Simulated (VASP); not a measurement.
# BeCo (Pm-3m) in VASP: notebook

The runs below take BeCo through single point, with PBEsol.

Everything below comes from runs of VASP 6.6.1. Logs are shortened: lines on timing, memory, paths and dates and some standing lists are left out, and cuts for length are marked.

## 1. The cell of the first run

Symmetry: Pm-3m, No. 221, cubic system. Conventional cell: a = 2.566 Å, b = 2.566 Å, c = 2.566 Å, α = 90.00°, β = 90.00°, γ = 90.00°. Within 2.9 Å of Be (site symmetry m-3m) lie 8 Co at 2.22 Å and 6 Be at 2.57 Å. Co (site symmetry m-3m) has 8 Be at 2.22 Å and 6 Co at 2.57 Å within 2.9 Å.

## 2. Single point, PBEsol, collinear spin, ferromagnetic start

Contents of INCAR:

```
  PREC = Accurate
  ENCUT = 520
  EDIFF = 1E-7
  ISMEAR = 0
  SIGMA = 0.15
  LREAL = False
  LASPH = True
  NELM = 150
  ALGO = Normal
  ISIF = 2
  LWAVE = False
  LCHARG = False
  ISPIN = 2
  MAGMOM = 0 0.46
  LORBIT = 11
  LMAXMIX = 4
  GGA = PS
  NBANDS = 16
```

Contents of KPOINTS:

```
regular mesh
0
Gamma
  24 24 24
```

Contents of POSCAR:

```
BeCo
1.0
    2.5658990655      0.0000000000      0.0000000000
    0.0000000000      2.5658990655      0.0000000000
    0.0000000000      0.0000000000      2.5658990655
Be Co
1 1
Direct
    0.0000000000      0.0000000000      0.0000000000
    0.5000000000      0.5000000000      0.5000000000
```

Potentials or basis: VASP PAW PBE potentials, release 64 (Be, Co).

Run with:

```bash
cat potpaw_PBE.64/Be/POTCAR potpaw_PBE.64/Co/POTCAR > POTCAR
mpirun -np 1 vasp_std > vasp.out
```

OUTCAR:

```text
PREC = Accurate
   ENCUT = 520
   EDIFF = 1E-7
   ISMEAR = 0
   LREAL = False
   LASPH = True
   NELM = 150
   ISIF = 2
   ISPIN = 2
   LORBIT = 11
   GGA = PS

 ion  position               nearest neighbor table
   1  0.000  0.000  0.000-   2 2.22   2 2.22   2 2.22   2 2.22   2 2.22   2 2.22   2 2.22   2 2.22

   2  0.500  0.500  0.500-   1 2.22   1 2.22   1 2.22   1 2.22   1 2.22   1 2.22   1 2.22   1 2.22

  LATTYP: Found a simple cubic cell.
 ALAT       =     2.5658990655

  Lattice vectors:

 A1 = (   2.5658990655,   0.0000000000,   0.0000000000)
 A2 = (   0.0000000000,   2.5658990655,   0.0000000000)
 A3 = (   0.0000000000,   0.0000000000,   2.5658990655)

Analysis of symmetry for initial positions (statically):
=====================================================================
 Subroutine PRICEL returns:
 Original cell was already a primitive cell.

 Routine SETGRP: Setting up the symmetry group for a
 simple cubic supercell.

 Subroutine GETGRP returns: Found 48 space group operations
 (whereof 48 operations were pure point group operations)
 out of a pool of 48 trial point group operations.

The static configuration has the point symmetry O_h .

Analysis of symmetry for dynamics (positions and initial velocities):
=====================================================================
 Subroutine PRICEL returns:
 Original cell was already a primitive cell.

 Routine SETGRP: Setting up the symmetry group for a
 simple cubic supercell.

 Subroutine GETGRP returns: Found 48 space group operations
 (whereof 48 operations were pure point group operations)
 out of a pool of 48 trial point group operations.

The dynamic configuration has the point symmetry O_h .

Analysis of structural, dynamic, and magnetic symmetry:
=====================================================================
 Subroutine PRICEL returns:
 Original cell was already a primitive cell.

 Routine SETGRP: Setting up the symmetry group for a
 simple cubic supercell.

 Subroutine GETGRP returns: Found 48 space group operations
 (whereof 48 operations were pure point group operations)
 out of a pool of 48 trial point group operations.

The overall configuration has the point symmetry O_h .

 Subroutine INISYM returns: Found 48 space group operations
 (whereof 48 operations are pure point group operations),
 and found     1 'primitive' translations

----------------------------------------------------------------------------------------
[... 112 lines left out ...]
     AMIX     =   0.40;   BMIX     =  1.00
     AMIX_MAG =   1.60;   BMIX_MAG =  1.00
  volume/ion in A,a.u.               =       8.45        57.00
  Fermi-wavevector in a.u.,A,eV,Ry     =   1.418947  2.681421 27.394112  2.013410
  Thomas-Fermi vector in A             =   2.540019
   LORBIT       =     11    0 simple, 1 ext, 2 COOP (PROOUT), +10 PAW based schemes
   GGA     = PS    functional components
   LHFCALC =     F    Hartree Fock is set to
   AEXX    =    0.0000 exact exchange contribution
   IVDW    =     0    specifies the selected vdW correction
   LEPSILON=     F    determine dielectric tensor
   LRPA    =     F    only Hartree local field effects (RPA)
 spin polarized calculation
 Gauss-broadening in eV      SIGMA  =   0.15
  energy-cutoff  :      520.00
  volume of cell :       16.89
 maximum number of plane-waves:       480
 NGX is ok and might be reduce to    20
   NGX =  9   NGY =  9   NGZ =  9

 number of electron      11.0000011 magnetization       0.3410699

 Free energy of the ion-electron system (eV)
  ---------------------------------------------------
  ext. energy  EPLUGINS =         0.00000000
  ---------------------------------------------------
  free energy    TOTEN  =       -12.39747891 eV

  energy without entropy =      -12.37699326  energy(sigma->0) =      -12.38723608

 E-fermi :   9.1951     XC(G=0): -12.8341

 val. band max:        9.1929748642   @ k =   0.4167   0.3750   0.3750
 cond. band min:       9.1963703466   @ k =   0.4167   0.4167   0.1250
 fundamental gap:      0.0033954824
 Fermi energy:         9.1950965861

 spin component 1

 k-point     1 :       0.0000    0.0000    0.0000
  band No.  band energies     occupation
      1      -0.5492      1.00000
      2       6.2625      1.00000
      3       6.2625      1.00000
      4       8.9833      0.97709
      5       8.9833      0.97709
      6       8.9833      0.97709
[... 435 lines left out ...]
      5       7.7554      1.00000
      6       9.0686      0.88352
[... 8 lines left out ...]
     15      32.5871      0.00000
     16      42.9911      0.00000

 [... further k-points ...]

 spin component 2

 k-point     1 :       0.0000    0.0000    0.0000
  band No.  band energies     occupation
      1      -0.5406      1.00000
      2       6.5042      1.00000
      3       6.5042      1.00000
      4       9.3998      0.02679
      5       9.3998      0.02679
      6       9.3998      0.02679
[... 435 lines left out ...]
      5       8.1139      1.00000
      6       9.4883      0.00285
[... 8 lines left out ...]
     15      32.6727      0.00000
     16      43.0040      0.00000

 [... further k-points ...]
[... 5 lines left out ...]
  --------------------------------------------------------------------------------------
  -------------------------------------------------------------------------------------
  Total        0.0039739      0.0039739      0.0039739      0.0000000      0.0000000     -0.0000000
  in kB        0.3768813      0.3768813      0.3768813      0.0000000      0.0000000     -0.0000000
  external PRESSURE =       0.3768813 kB  Pullay stress =       0.0000000 kB

 VOLUME and BASIS-vectors are now :
 -----------------------------------------------------------------------------
  energy-cutoff  :      520.00
  volume of cell :       16.89
      direct lattice vectors                 reciprocal lattice vectors
     2.565899066  0.000000000  0.000000000     0.389726943  0.000000000  0.000000000
     0.000000000  2.565899066  0.000000000     0.000000000  0.389726943  0.000000000
     0.000000000  0.000000000  2.565899066     0.000000000  0.000000000  0.389726943

 POSITION                                       TOTAL-FORCE (eV/Angst)
 -----------------------------------------------------------------------------------
      0.00000      0.00000      0.00000         0.000000      0.000000      0.000000
      1.28295      1.28295      1.28295         0.000000      0.000000      0.000000
 -----------------------------------------------------------------------------------
    total drift:                               -0.000000      0.000000      0.000000

  FREE ENERGIE OF THE ION-ELECTRON SYSTEM (eV)
  ---------------------------------------------------
  free  energy   TOTEN  =       -12.3974789074 eV

  energy  without entropy=      -12.3769932612  energy(sigma->0) =      -12.38723608

 total charge

# of ion       s       p       d       tot
------------------------------------------
    1        0.468   0.760   0.000   1.228
    2        0.496   0.602   7.450   8.548
--------------------------------------------------
tot          0.963   1.362   7.450   9.776

 magnetization (x)

# of ion       s       p       d       tot
------------------------------------------
    1       -0.005  -0.015   0.000  -0.020
    2        0.000   0.001   0.360   0.361
--------------------------------------------------
tot         -0.004  -0.014   0.360   0.342
```

Wall time 1.9 min (1 thread of AMD EPYC 9R45 (Zen 5), shared host); peak memory 0.26 GiB.

What came out:

```yaml
Free_energy: -12.3975 eV
Pressure: 0.0 GPa
Net_moment: 0.34 μB per cell
Site_moments: Be -0.02; Co +0.36 μB
Valence_electrons_inside_the_program's_atomic_spheres: Be 1.23; Co 8.55
```

Levels at points of the mesh, in eV from the Fermi level:
Spin up:
| k point | band 4 | band 5 | band 6 | band 7 | band 8 | band 9 |
| --- | --- | --- | --- | --- | --- | --- |
| (0.00, 0.00, 0.00) | -0.21 | -0.21 | -0.21 | 7.91 | 7.91 | 7.91 |
| (0.50, 0.00, 0.00) | -1.46 | -1.46 | -0.11 | 1.35 | 12.85 | 12.85 |
| (0.50, 0.50, 0.00) | -1.35 | -0.99 | -0.99 | 0.52 | 6.65 | 7.44 |
| (0.50, 0.50, 0.50) | 0.57 | 0.57 | 6.86 | 6.86 | 6.86 | 7.49 |
Spin down:
```tsv
k point	band 1	band 2	band 3	band 4	band 5	band 6	band 7	band 8	band 9	band 10
(0.00, 0.00, 0.00)	-9.74	-2.69	-2.69	0.20	0.20	0.20	7.90	7.90	7.90	15.66
(0.50, 0.00, 0.00)	-6.11	-4.18	-2.16	-1.11	-1.11	0.31	1.63	12.88	12.88	15.66
(0.50, 0.50, 0.00)	-4.21	-2.28	-1.35	-1.35	-0.60	-0.60	0.84	6.81	7.62	12.84
(0.50, 0.50, 0.50)	-3.93	-3.93	-3.93	0.89	0.89	6.91	6.91	6.91	7.66	7.66
```

Caveat: the PAW data sets were made with another functional, which shifts forces and pressure a little.

## 3. Single point, PBEsol, collinear spin, ferromagnetic start

Contents of INCAR:

```
PREC = Accurate ; ENCUT = 520
EDIFF = 1E-6 ; ISMEAR = 0
SIGMA = 0.15 ; LREAL = F
LASPH = T ; NELM = 150
ALGO = Normal ; ISIF = 2
LWAVE = F ; LCHARG = F
ISPIN = 2 ; MAGMOM = 0 0.46
LORBIT = 11 ; LMAXMIX = 4
GGA = PS ; NBANDS = 16
```

Contents of KPOINTS:

```
Automatic mesh
0
Gamma
  26 26 26
```

POSCAR is that of step 2.

Potentials or basis: VASP PAW PBE potentials, release 64 (Be, Co).

Run with:

```bash
cat potpaw_PBE.64/Be/POTCAR potpaw_PBE.64/Co/POTCAR > POTCAR
mpirun -np 1 vasp_std > vasp.out
```

It took 2.3 min on 1 thread of AMD EPYC 9R45 (Zen 5), shared host; peak memory 0.3 GiB.

The run converged. Its results:

```yaml
Free_energy: -12.3974 eV
Pressure: 0.0 GPa
Net_moment: 0.34 μB per cell
Site_moments: Be -0.02; Co +0.36 μB
Valence_electrons_inside_the_program's_atomic_spheres: Be 1.23; Co 8.55
```

Levels at points of the mesh, in eV from the Fermi level:
Spin up:
```tsv
k point	band 2	band 3	band 4	band 5	band 6	band 7	band 8	band 9	band 10	band 11
(0.00, 0.00, 0.00)	-2.93	-2.93	-0.21	-0.21	-0.21	7.91	7.91	7.91	15.61	15.61
(0.50, 0.00, 0.00)	-4.17	-2.42	-1.46	-1.46	-0.11	1.35	12.86	12.86	15.70	18.20
(0.50, 0.50, 0.00)	-2.51	-1.35	-1.35	-0.99	-0.99	0.52	6.65	7.44	12.89	20.53
(0.50, 0.50, 0.50)	-4.14	-4.14	0.57	0.57	6.86	6.86	6.86	7.49	7.49	7.49
```
Spin down:
| k point | band 1 | band 2 | band 3 | band 4 | band 5 | band 6 | band 7 | band 8 | band 9 | band 10 |
| --- | --- | --- | --- | --- | --- | --- | --- | --- | --- | --- |
| (0.00, 0.00, 0.00) | -9.74 | -2.69 | -2.69 | 0.20 | 0.20 | 0.20 | 7.89 | 7.89 | 7.89 | 15.66 |
| (0.50, 0.00, 0.00) | -6.11 | -4.18 | -2.16 | -1.11 | -1.11 | 0.31 | 1.63 | 12.88 | 12.88 | 15.66 |
| (0.50, 0.50, 0.00) | -4.21 | -2.28 | -1.35 | -1.35 | -0.60 | -0.60 | 0.84 | 6.81 | 7.62 | 12.84 |
| (0.50, 0.50, 0.50) | -3.93 | -3.93 | -3.93 | 0.89 | 0.89 | 6.91 | 6.91 | 6.91 | 7.66 | 7.66 |

Caveat: the PAW data sets were made with another functional, which shifts forces and pressure a little.

## 4. Single point, PBEsol, collinear spin, ferromagnetic start

Contents of INCAR:

```
SYSTEM = BeCo
ALGO     = Normal         ! electronic algorithm
EDIFF    = 1E-6           ! SCF threshold, eV
ENCUT    = 520            ! plane-wave cutoff, eV
GGA      = PS             ! functional
ISIF     = 2              ! what is computed and relaxed
ISMEAR   = 0              ! smearing method
ISPIN    = 2              ! spin polarisation
LASPH    = .True.         ! aspherical terms in the spheres
LCHARG   = .True.         ! write CHGCAR
LELF     = .True.         ! ELF
LMAXMIX  = 4              ! l up to which the mixer works
LORBIT   = 11             ! projections on sites
LREAL    = .False.        ! projectors in reciprocal space
LVHAR    = .True.       
LWAVE    = .False.        ! write WAVECAR
MAGMOM   = 0 0.47         ! initial moments
NBANDS   = 16             ! bands
NELM     = 150            ! most SCF steps
PREC     = Accurate       ! precision mode
SIGMA    = 0.1            ! smearing width, eV
```

Contents of KPOINTS:

```
k-points
0
Gamma
  16 16 16
  0 0 0
```

POSCAR is that of step 3.

Run with:

```bash
cat potpaw_PBE.64/Be/POTCAR potpaw_PBE.64/Co/POTCAR > POTCAR
mpirun -np 1 vasp_std > vasp.out
```

Run time: 48 s. Hardware: 1 thread of AMD EPYC 9R45 (Zen 5), shared host; peak memory 0.16 GiB.

It converged, with:

| Item | Value |
| --- | --- |
| Free energy | -12.3927 eV |
| Pressure | 0.1 GPa |
| Net moment | 0.38 μB per cell |
| Site moments | Be -0.02; Co +0.41 μB |
| Valence electrons inside the program's atomic spheres | Be 1.23; Co 8.55 |

Levels at points of the mesh, in eV from the Fermi level:
Spin up:
| k point | band 3 | band 4 | band 5 | band 6 | band 7 | band 8 | band 9 | band 10 |
| --- | --- | --- | --- | --- | --- | --- | --- | --- |
| (0.00, 0.00, 0.00) | -2.96 | -0.24 | -0.24 | -0.24 | 7.90 | 7.90 | 7.90 | 15.60 |
| (0.50, 0.00, 0.00) | -2.45 | -1.49 | -1.49 | -0.14 | 1.31 | 12.85 | 12.85 | 15.70 |
| (0.50, 0.50, 0.00) | -1.35 | -1.35 | -1.02 | -1.02 | 0.48 | 6.63 | 7.42 | 12.89 |
| (0.50, 0.50, 0.50) | -4.16 | 0.53 | 0.53 | 6.85 | 6.85 | 6.85 | 7.47 | 7.47 |
Spin down:
```tsv
k point	band 2	band 3	band 4	band 5	band 6	band 7	band 8	band 9
(0.00, 0.00, 0.00)	-2.67	-2.67	0.22	0.22	0.22	7.89	7.89	7.89
(0.50, 0.00, 0.00)	-4.18	-2.14	-1.10	-1.10	0.33	1.65	12.88	12.88
(0.50, 0.50, 0.00)	-2.26	-1.36	-1.36	-0.59	-0.59	0.86	6.81	7.63
(0.50, 0.50, 0.50)	-3.92	-3.92	0.91	0.91	6.91	6.91	6.91	7.67
```

Caveat: the PAW data sets were made with another functional, which shifts forces and pressure a little.

## 5. Overview

```csv
k mesh,smearing,gap on the mesh (eV),pressure (GPa),moment (μB)
24 × 24 × 24,gaussian 0.15 eV,none,0.0,0.34
26 × 26 × 26,gaussian 0.15 eV,none,0.0,0.34
16 × 16 × 16,gaussian 0.1 eV,none,0.1,0.38
```

Alike in all rows: task single point; level PBEsol; potentials or basis VASP PAW PBE potentials, release 64 (Be, Co); spin collinear, ferromagnetic start; cell as given; cutoff (eV) 520.

Caveats: the PAW data sets were made with another functional, which shifts forces and pressure a little.

Absolute energies hang on the potentials; compare differences alone.
